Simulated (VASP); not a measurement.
## LiF (Griceite): energy above the fitted minimum against volume, fitted and tested on a withheld row

System: LiF (Griceite), 1 Li and 1 F in the cell, space group Fm-3m. From the study “LiF (Griceite): structure and properties in VASP”.

Method: Birch-Murnaghan fit, r2SCAN with rVV10; plane waves and PAW (VASP 6.6.1). Semilocal functionals usually underestimate gaps. No search among competing phases was made, and a listed structure need not be the one stable at ambient conditions. All values are for a static lattice at zero temperature.

Computed values, one withheld:

```
volume (Å³/atom)  energy above the fitted minimum (eV/atom)
          7.2844                                    0.01111
          7.4394                                          ?
          7.5944                                    0.00189
          7.7494                                    0.00023
          7.9044                                    0.00019
          8.0594                                    0.00192
          8.2144                                    0.00506
```

**Question.** Fit the rows given and predict the energy above the fitted minimum at volume = 7.4394 Å³/atom.

**Law.** Energy against volume follows the Birch–Murnaghan form, which is a polynomial in the Eulerian strain: third order, a cubic in t = (V/7.7494)^(−2/3) − 1. In symbols, E = c0 + c1 t + c2 t² + c3 t³, with energy above the fitted minimum in eV/atom.

**Fit.** Least squares on 6 rows gives c0 = 1.9393e-4, c1 = 0.060992, c2 = 4.83696 and c3 = -3.12103.

```csv
volume (Å³/atom),t,computed,fit,computed − fit
7.2844,0.042116,0.01111,0.011109,0.000001
7.5944,0.013561,0.00189,0.001903,-0.000013
7.7494,0,0.00023,0.000194,0.000036
7.9044,-0.013116,0.00019,0.000233,-0.000043
8.0594,-0.02581,0.00192,0.001896,0.000024
8.2144,-0.038104,0.00506,0.005065,-0.000005
```

The slope vanishes at t = -0.006267, so the minimum lies at V = 7.7494 × (1 + t)^(−3/2) = 7.823 Å³/atom. There B = V d²E/dV² = (4/9)(1 + t)² (d²E/dt²) / V = 88 GPa.

**Prediction.** At volume = 7.4394 Å³/atom, t = 0.027591, so the law predicts 0.005493 eV/atom. The computed value is 0.00536 eV/atom, 0.000133 below the prediction. The row lies between fitted rows, so this is an interpolation. The miss is 5.2 times the rms residual of the fit, 0.000026.

Wall times in the study that this comes from, which may hold more runs than are used here (VASP, r2SCAN+rVV10, LiF, 2 atoms, cutoff 650 eV), all on 2 MPI ranks of Intel Xeon 6975P-C (Granite Rapids), shared host:

| run | k-mesh | runs | wall time |
| --- | --- | --- | --- |
| cell relaxation | 10×10×10 | 2 | 19 to 54 s each |
| SCF | 10×10×10 | 6 | 14 to 21 s each |
| SCF and bands | 10×10×10 | 1 | 35 s |
| SCF and DOS | 14×14×14 | 1 | 32 s |
| SCF and optical response | 14×14×14 | 1 | 37 s |

[Lines on the potential files, build, host, timing and source positions are cut from VASP's logs without a mark.]

[Logs are printed without paths, hosts, clocks, repeated set-up lines and the standing remarks that a program may print on its own settings, such as how far it seeks lower states.]

[Hosts, paths, dates, database ids (printed as entryN), source tags and the programs' standing remarks are cut or masked in the printed files.]

[A measured line is paired with the nearest computed mode of its activity, which favours agreement.]

[In band tables of VASP the shares of atoms and orbitals are scaled to a sum of 1 inside the atoms' spheres.]
